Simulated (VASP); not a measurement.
# EuMg2Fe (P-3m1) in VASP: runs at scaled volumes

Single points of EuMg2Fe at other volumes, in PBE.

All numbers are computed with VASP 6.6.1; they aren't measurements. Logs are shortened: lines on timing, memory, paths and dates and some standing lists are left out, and cuts for length are marked.

## 1. The undisturbed crystal

Symmetry: P-3m1, No. 164, trigonal system. Conventional cell: a = 4.842 Å, b = 4.842 Å, c = 5.138 Å, α = 90.00°, β = 90.00°, γ = 120.00°. Eu (site symmetry -3m) has 2 Fe at 2.57 Å as nearest neighbours. Fe (site symmetry -3m) has 2 Eu at 2.57 Å and 6 Mg at 2.80 Å as nearest neighbours. Around Mg (site symmetry 3m) lie 3 Fe at 2.80 Å and 3 Mg at 2.80 Å.

The cell comes from a database or a generator and needn't be the stable form of this composition.

## 2. Equation of state, PBE, collinear spin, ferromagnetic start, 26.60 Å³/atom (volume scaled by 1.02)

Contents of INCAR:

```
ALGO     = Normal         # electronic algorithm
EDIFF    = 1E-7           # SCF threshold, eV
ENCUT    = 520            # plane-wave cutoff, eV
GGA      = PE             # functional
ISIF     = 2              # what is computed and relaxed
ISMEAR   = -1             # smearing method
ISPIN    = 2              # spin polarisation
LASPH    = True           # aspherical terms in the spheres
LCHARG   = False          # write CHGCAR
LMAXMIX  = 6              # l up to which the mixer works
LORBIT   = 11             # projections on sites
LREAL    = False          # projectors in reciprocal space
LWAVE    = False          # write WAVECAR
MAGMOM   = 7 3 0 0        # initial moments
NBANDS   = 26             # bands
NELM     = 120            # most SCF steps
PREC     = Accurate       # precision mode
SIGMA    = 0.05           # smearing width, eV
```

Contents of KPOINTS:

```
k-points
0
Gamma
  6 6 5
```

Contents of POSCAR:

```
EuMg2Fe
1.0
    4.8738313003      0.0000000000      0.0000000000
   -2.4369156502      4.2208617199      0.0000000000
    0.0000000000      0.0000000000      5.1718674287
Eu Fe Mg
1 1 2
Direct
    0.0000000000      0.0000000000      0.5000000000
    0.0000000000      0.0000000000      0.0000000000
    0.3333333333      0.6666666667      0.0215600000
    0.6666666667      0.3333333333      0.9784400000
```

Potentials or basis: VASP PAW PBE potentials, release 64 (Eu, Fe, Mg).

Started as:

```console
> cat potpaw_PBE.64/Eu/POTCAR potpaw_PBE.64/Fe/POTCAR potpaw_PBE.64/Mg/POTCAR > POTCAR
> mpirun -np 1 vasp_std > vasp.out
```

OUTCAR:

```text
EDIFF = 1E-7
   ENCUT = 520
   GGA = PE
   ISIF = 2
   ISMEAR = -1
   ISPIN = 2
   LASPH = True
   LORBIT = 11
   LREAL = False
   NELM = 120
   PREC = Accurate

 Found     27 irreducible k-points:

 Following reciprocal coordinates:
            Coordinates               Weight
  0.000000  0.000000  0.000000      1.000000
  0.166667  0.000000  0.000000      6.000000
  0.333333 -0.000000  0.000000      6.000000
  0.500000 -0.000000  0.000000      3.000000
  0.166667  0.166667  0.000000      6.000000
  0.333333  0.166667  0.000000     12.000000
   k-points           NKPTS =     27   k-points in BZ     NKDIM =     27   number of bands    NBANDS=     26
   number of dos      NEDOS =    301   number of ions     NIONS =      4
   total plane-waves  NPLWV =  51840
   dimension x,y,z NGX =    36 NGY =   36 NGZ =   40
   dimension x,y,z NGXF=    72 NGYF=   72 NGZF=   80
   ions per type =               1   1   2
   NGX,Y,Z   is equivalent  to a cutoff of  12.28, 12.28, 12.86 a.u.
   NGXF,Y,Z  is equivalent  to a cutoff of  24.56, 24.56, 25.72 a.u.
 SYSTEM =  unknown system
   PREC   = accura    normal or accurate (medium, high low for compatibility)
   ISTART =      0    job   : 0-new  1-cont  2-samecut
   ICHARG =      2    charge: 1-file 2-atom 10-const
   ISPIN  =      2    spin polarized calculation?
   LNONCOLLINEAR =      F non collinear calculations
   LSORBIT =      F    spin-orbit coupling
   LASPH  =      T    aspherical Exc in radial PAW
   ENCUT  =  520.0 eV  38.22 Ry    6.18 a.u.   9.06  9.06  9.62*2*pi/ulx,y,z
   NELM   =    120;   NELMIN=  2; NELMDL= -5     # of ELM steps
   EDIFF  = 0.1E-06   stopping-criterion for ELM
   LREAL  =      F    real-space projection
   EDIFFG = 0.1E-05   stopping-criterion for IOM
   NSW    =      0    number of steps for IOM
   IBRION =     -1    ionic relax: 0-MD 1-quasi-New 2-CG
   NFREE  =      0    steps in history (QN), initial steepest desc. (CG)
   ISIF   =      2    stress and relaxation
   ISYM   =      2    0-nonsym 1-usesym 2-fastsym
   POTIM  = 0.5000    time-step for ionic-motion
   TEBEG  =    0.0;   TEEND  =   0.0 temperature during run
   PSTRESS=    0.0 pullay stress
   NELECT =      29.0000    total number of electrons
   NUPDOWN=      -1.0000    fix difference up-down
   EMIN   =  10.00;   EMAX   =-10.00  energy-range for DOS
   EFERMI =   0.00;   METHOD = LEGACY
   ISMEAR =    -1;   SIGMA  =   0.05  broadening in eV -4-tet -1-fermi 0-gaus
   EFERMI_NEDOS =   21; number of points for ismear=-14 and -15
   IALGO  =     38    algorithm
   IMIX   =      4    mixing-type and parameters
     AMIX     =   0.40;   BMIX     =  1.00
     AMIX_MAG =   1.60;   BMIX_MAG =  1.00
  volume/ion in A,a.u.               =      26.60       179.50
  Fermi-wavevector in a.u.,A,eV,Ry     =   1.061454  2.005857 15.329473  1.126685
  Thomas-Fermi vector in A             =   2.196871
   LORBIT       =     11    0 simple, 1 ext, 2 COOP (PROOUT), +10 PAW based schemes
   GGA     = PE    functional components
   LHFCALC =     F    Hartree Fock is set to
   AEXX    =    0.0000 exact exchange contribution
   IVDW    =     0    specifies the selected vdW correction
   LEPSILON=     F    determine dielectric tensor
   LRPA    =     F    only Hartree local field effects (RPA)
 spin polarized calculation
  energy-cutoff  :      520.00
  volume of cell :      106.39
 maximum number of plane-waves:      2895
   NGX = 19   NGY = 19   NGZ = 19

 number of electron      29.0000000 magnetization      10.0000000

 number of electron      29.0000002 magnetization       8.2379843

 Free energy of the ion-electron system (eV)
  ---------------------------------------------------
  ext. energy  EPLUGINS =         0.00000000
  ---------------------------------------------------
  free energy    TOTEN  =       -21.41317289 eV

  energy without entropy =      -21.35361648  energy(sigma->0) =      -21.38339469

 E-fermi :   1.9760     XC(G=0):  -8.7763

 val. band max:        1.9559910779   @ k =   0.1667   0.1667   0.2000
 cond. band min:       1.9830351999   @ k =   0.3333   0.1667   0.0000
 fundamental gap:      0.0270441220
 Fermi energy:         1.9760141189

 spin component 1

 k-point     1 :       0.0000    0.0000    0.0000
  band No.  band energies     occupation
      1     -39.3376      1.00000
      2     -18.1588      1.00000
      3     -18.0354      1.00000
      4     -18.0354      1.00000
      5      -3.7842      1.00000
      6      -0.1565      1.00000
[... 18 lines left out ...]
     25       5.8897      0.00000
     26       5.8897      0.00000

 k-point     2 :       0.1667    0.0000    0.0000
  band No.  band energies     occupation
      1     -39.3374      1.00000
      2     -18.1577      1.00000
      3     -18.0435      1.00000
      4     -18.0374      1.00000
      5      -3.5306      1.00000
      6      -0.1664      1.00000
[... 18 lines left out ...]
     25       5.7915      0.00000
     26       6.5043      0.00000

 k-point     3 :       0.3333   -0.0000    0.0000
  band No.  band energies     occupation
      1     -39.3371      1.00000
      2     -18.1557      1.00000
      3     -18.0596      1.00000
      4     -18.0414      1.00000
      5      -2.8026      1.00000
      6      -0.4658      1.00000
[... 18 lines left out ...]
     25       5.5826      0.00000
     26       6.4058      0.00000

 k-point     4 :       0.5000   -0.0000    0.0000
  band No.  band energies     occupation
      1     -39.3369      1.00000
      2     -18.1546      1.00000
      3     -18.0676      1.00000
      4     -18.0434      1.00000
      5      -1.9308      1.00000
      6      -1.3396      1.00000
[... 18 lines left out ...]
     25       5.6143      0.00000
     26       5.7113      0.00000

 k-point     5 :       0.1667    0.1667    0.0000
  band No.  band energies     occupation
      1     -39.3372      1.00000
      2     -18.1562      1.00000
      3     -18.0540      1.00000
      4     -18.0419      1.00000
      5      -3.0376      1.00000
      6      -0.2019      1.00000
[... 18 lines left out ...]
     25       5.8076      0.00000
     26       7.0632      0.00000

 k-point     6 :       0.3333    0.1667    0.0000
  band No.  band energies     occupation
      1     -39.3369      1.00000
      2     -18.1546      1.00000
      3     -18.0635      1.00000
      4     -18.0475      1.00000
      5      -2.1275      1.00000
      6      -0.8456      1.00000
[... 18 lines left out ...]
     25       5.7879      0.00000
     26       6.3490      0.00000

 [... further k-points ...]

 spin component 2

 k-point     1 :       0.0000    0.0000    0.0000
  band No.  band energies     occupation
      1     -36.3062      1.00000
      2     -16.0482      1.00000
      3     -15.8403      1.00000
      4     -15.8403      1.00000
      5      -3.6437      1.00000
      6       1.1550      1.00000
[... 18 lines left out ...]
     25       6.7764      0.00000
     26       6.9368      0.00000

 k-point     2 :       0.1667    0.0000    0.0000
  band No.  band energies     occupation
      1     -36.3060      1.00000
      2     -16.0465      1.00000
      3     -15.8520      1.00000
      4     -15.8432      1.00000
      5      -3.3860      1.00000
      6       0.9132      1.00000
[... 18 lines left out ...]
     25       6.6590      0.00000
     26       7.1397      0.00000

 k-point     3 :       0.3333   -0.0000    0.0000
  band No.  band energies     occupation
      1     -36.3054      1.00000
      2     -16.0433      1.00000
      3     -15.8752      1.00000
      4     -15.8489      1.00000
      5      -2.6416      1.00000
      6      -0.0938      1.00000
[... 18 lines left out ...]
     25       6.5597      0.00000
     26       6.9552      0.00000

 k-point     4 :       0.5000   -0.0000    0.0000
  band No.  band energies     occupation
      1     -36.3052      1.00000
      2     -16.0417      1.00000
      3     -15.8867      1.00000
      4     -15.8517      1.00000
      5      -1.6537      1.00000
      6      -1.2856      1.00000
[... 18 lines left out ...]
     25       6.6112      0.00000
     26       6.6877      0.00000

 k-point     5 :       0.1667    0.1667    0.0000
  band No.  band energies     occupation
      1     -36.3056      1.00000
      2     -16.0441      1.00000
      3     -15.8672      1.00000
      4     -15.8497      1.00000
      5      -2.8838      1.00000
      6       0.4445      1.00000
[... 18 lines left out ...]
     25       6.5664      0.00000
     26       7.6335      0.00000

 k-point     6 :       0.3333    0.1667    0.0000
  band No.  band energies     occupation
      1     -36.3052      1.00000
      2     -16.0417      1.00000
      3     -15.8808      1.00000
      4     -15.8577      1.00000
      5      -1.9366      1.00000
      6      -0.6257      1.00000
[... 18 lines left out ...]
     25       6.6237      0.00000
     26       7.0750      0.00000

 [... further k-points ...]

------------------------ aborting loop because EDIFF is reached ----------------------------------------

  FORCE on cell =-STRESS in cart. coord.  units (eV):
  Direction    XX          YY          ZZ          XY          YZ          ZX
  --------------------------------------------------------------------------------------
  -------------------------------------------------------------------------------------
  Total       -0.8565995     -0.8565995     -0.7276804      0.0000000      0.0000000      0.0000000
  in kB      -12.8993971    -12.8993971    -10.9580242      0.0000000      0.0000000      0.0000000
  external PRESSURE =     -12.2522728 kB  Pullay stress =       0.0000000 kB

 VOLUME and BASIS-vectors are now :
 -----------------------------------------------------------------------------
  energy-cutoff  :      520.00
  volume of cell :      106.39
      direct lattice vectors                 reciprocal lattice vectors
     4.873831300  0.000000000  0.000000000     0.205177393  0.118459223  0.000000000
    -2.436915650  4.220861720  0.000000000     0.000000000  0.236918446  0.000000000
     0.000000000  0.000000000  5.171867429     0.000000000  0.000000000  0.193353757

 POSITION                                       TOTAL-FORCE (eV/Angst)
 -----------------------------------------------------------------------------------
      0.00000      0.00000      2.58593        -0.000000      0.000000      0.000000
      0.00000      0.00000      0.00000        -0.000000      0.000000      0.000000
     -0.00000      2.81391      0.11151        -0.000000      0.000000     -0.055234
      2.43692      1.40695      5.06036         0.000000      0.000000      0.055234
 -----------------------------------------------------------------------------------
    total drift:                               -0.000000     -0.000000      0.000000

  FREE ENERGIE OF THE ION-ELECTRON SYSTEM (eV)
  ---------------------------------------------------
  free  energy   TOTEN  =       -21.4131728913 eV

  energy  without entropy=      -21.3536164819  energy(sigma->0) =      -21.38339469

 total charge

# of ion       s       p       d       f       tot
--------------------------------------------------
    1        2.060   5.700   0.464   6.571  14.794
    2        0.483   0.264   6.388   0.000   7.135
    3        0.222   0.141   0.015   0.000   0.377
    4        0.222   0.141   0.015   0.000   0.377
--------------------------------------------------
tot          2.986   6.246   6.881   6.571  22.684

 magnetization (x)

# of ion       s       p       d       f       tot
--------------------------------------------------
    1       -0.006  -0.097   0.064   6.525   6.487
    2        0.030   0.037   1.369   0.000   1.436
    3       -0.010  -0.007   0.001   0.000  -0.016
    4       -0.010  -0.007   0.001   0.000  -0.016
--------------------------------------------------
tot          0.004  -0.073   1.435   6.525   7.890
```

Wall time 3.7 min (1 thread of AMD EPYC 9R14 (Zen 4), shared host); peak memory 0.33 GiB.

What came out:

* Free energy: -21.4132 eV
* Pressure: -1.2 GPa
* Largest force: 0.055 eV/Å
* Band gap on the k mesh: none (metal or under the smearing width)
* Net moment: 8.24 μB per cell
* Site moments: Eu +6.49; Fe +1.44; Mg -0.02 μB
* Valence electrons inside the program's atomic spheres: Eu 14.79; Fe 7.13; Mg 0.38

Caveat: spin-orbit coupling is left out, which moves the levels of the heavy elements; without U or exact exchange the f levels are misplaced, which can close gaps and shift moments and volumes.

## 3. Equation of state, PBE, collinear spin, ferromagnetic start, 27.12 Å³/atom (volume scaled by 1.04)

Contents of INCAR:

```
ALGO = Normal ; EDIFF = 1E-7
ENCUT = 520 ; GGA = PE
ISIF = 2 ; ISMEAR = -1
ISPIN = 2 ; LASPH = T
LCHARG = F ; LMAXMIX = 6
LORBIT = 11 ; LREAL = F
LWAVE = F ; MAGMOM = 7 3 0 0
NBANDS = 26 ; NELM = 120
PREC = Accurate ; SIGMA = 0.05
```

KPOINTS is that of step 2.

Contents of POSCAR:

```
EuMg2Fe
1.0
    4.9054804423      0.0000000000      0.0000000000
   -2.4527402212      4.2482706809      0.0000000000
    0.0000000000      0.0000000000      5.2054519245
Eu Fe Mg
1 1 2
Direct
    0.0000000000      0.0000000000      0.5000000000
    0.0000000000      0.0000000000      0.0000000000
    0.3333333333      0.6666666667      0.0215600000
    0.6666666667      0.3333333333      0.9784400000
```

Potentials or basis: VASP PAW PBE potentials, release 64 (Eu, Fe, Mg).

Started as:

```console
> cat potpaw_PBE.64/Eu/POTCAR potpaw_PBE.64/Fe/POTCAR potpaw_PBE.64/Mg/POTCAR > POTCAR
> mpirun -np 1 vasp_std > vasp.out
```

It took 3.7 min on 1 thread of AMD EPYC 9R14 (Zen 4), shared host; peak memory 0.33 GiB.

Results (log left out):

```yaml
Free_energy: -21.3962 eV
Pressure: -1.5 GPa
Largest_force: 0.054 eV/Å
Band_gap_on_the_k_mesh: none (metal or under the smearing width)
Net_moment: 8.43 μB per cell
Site_moments: Eu +6.49; Fe +1.63; Mg -0.02 μB
Valence_electrons_inside_the_program's_atomic_spheres: Eu 14.79; Fe 7.11; Mg 0.37
```

Caveat: spin-orbit coupling is left out, which moves the levels of the heavy elements; without U or exact exchange the f levels are misplaced, which can close gaps and shift moments and volumes.

## 4. Equation of state, PBE, collinear spin, ferromagnetic start, 27.64 Å³/atom (volume scaled by 1.06)

Contents of INCAR:

```
SYSTEM = EuMg2Fe
PREC = Accurate
ENCUT = 520
EDIFF = 1E-7
ISMEAR = -1
SIGMA = 0.05
LREAL = .False.
LASPH = .True.
NELM = 100
ALGO = Normal
ISIF = 2
LWAVE = .False.
LCHARG = .False.
ISPIN = 2
MAGMOM = 7 3 0 0
LORBIT = 11
LMAXMIX = 6
GGA = PE
NBANDS = 26
```

Contents of KPOINTS:

```
Automatic mesh
0
Gamma
  6 6 5
  0 0 0
```

Contents of POSCAR:

```
EuMg2Fe
1.0
    4.9367263831      0.0000000000      0.0000000000
   -2.4683631916      4.2753304593      0.0000000000
    0.0000000000      0.0000000000      5.2386085632
Eu Fe Mg
1 1 2
Direct
    0.0000000000      0.0000000000      0.5000000000
    0.0000000000      0.0000000000      0.0000000000
    0.3333333333      0.6666666667      0.0215600000
    0.6666666667      0.3333333333      0.9784400000
```

Started as:

```console
> cat potpaw_PBE.64/Eu/POTCAR potpaw_PBE.64/Fe/POTCAR potpaw_PBE.64/Mg/POTCAR > POTCAR
> mpirun -np 1 vasp_std > vasp.out
```

Run time: 4.4 min. Hardware: 1 thread of AMD EPYC 9R14 (Zen 4), shared host; peak memory 0.35 GiB.

Results (log left out):

```yaml
Free_energy: -21.3746 eV
Pressure: -1.9 GPa
Largest_force: 0.055 eV/Å
Band_gap_on_the_k_mesh: none (metal or under the smearing width)
Net_moment: 8.55 μB per cell
Site_moments: Eu +6.49; Fe +1.75; Mg -0.02 μB
Valence_electrons_inside_the_program's_atomic_spheres: Eu 14.78; Fe 7.08; Mg 0.37
```

Caveat: spin-orbit coupling is left out, which moves the levels of the heavy elements; without U or exact exchange the f levels are misplaced, which can close gaps and shift moments and volumes.
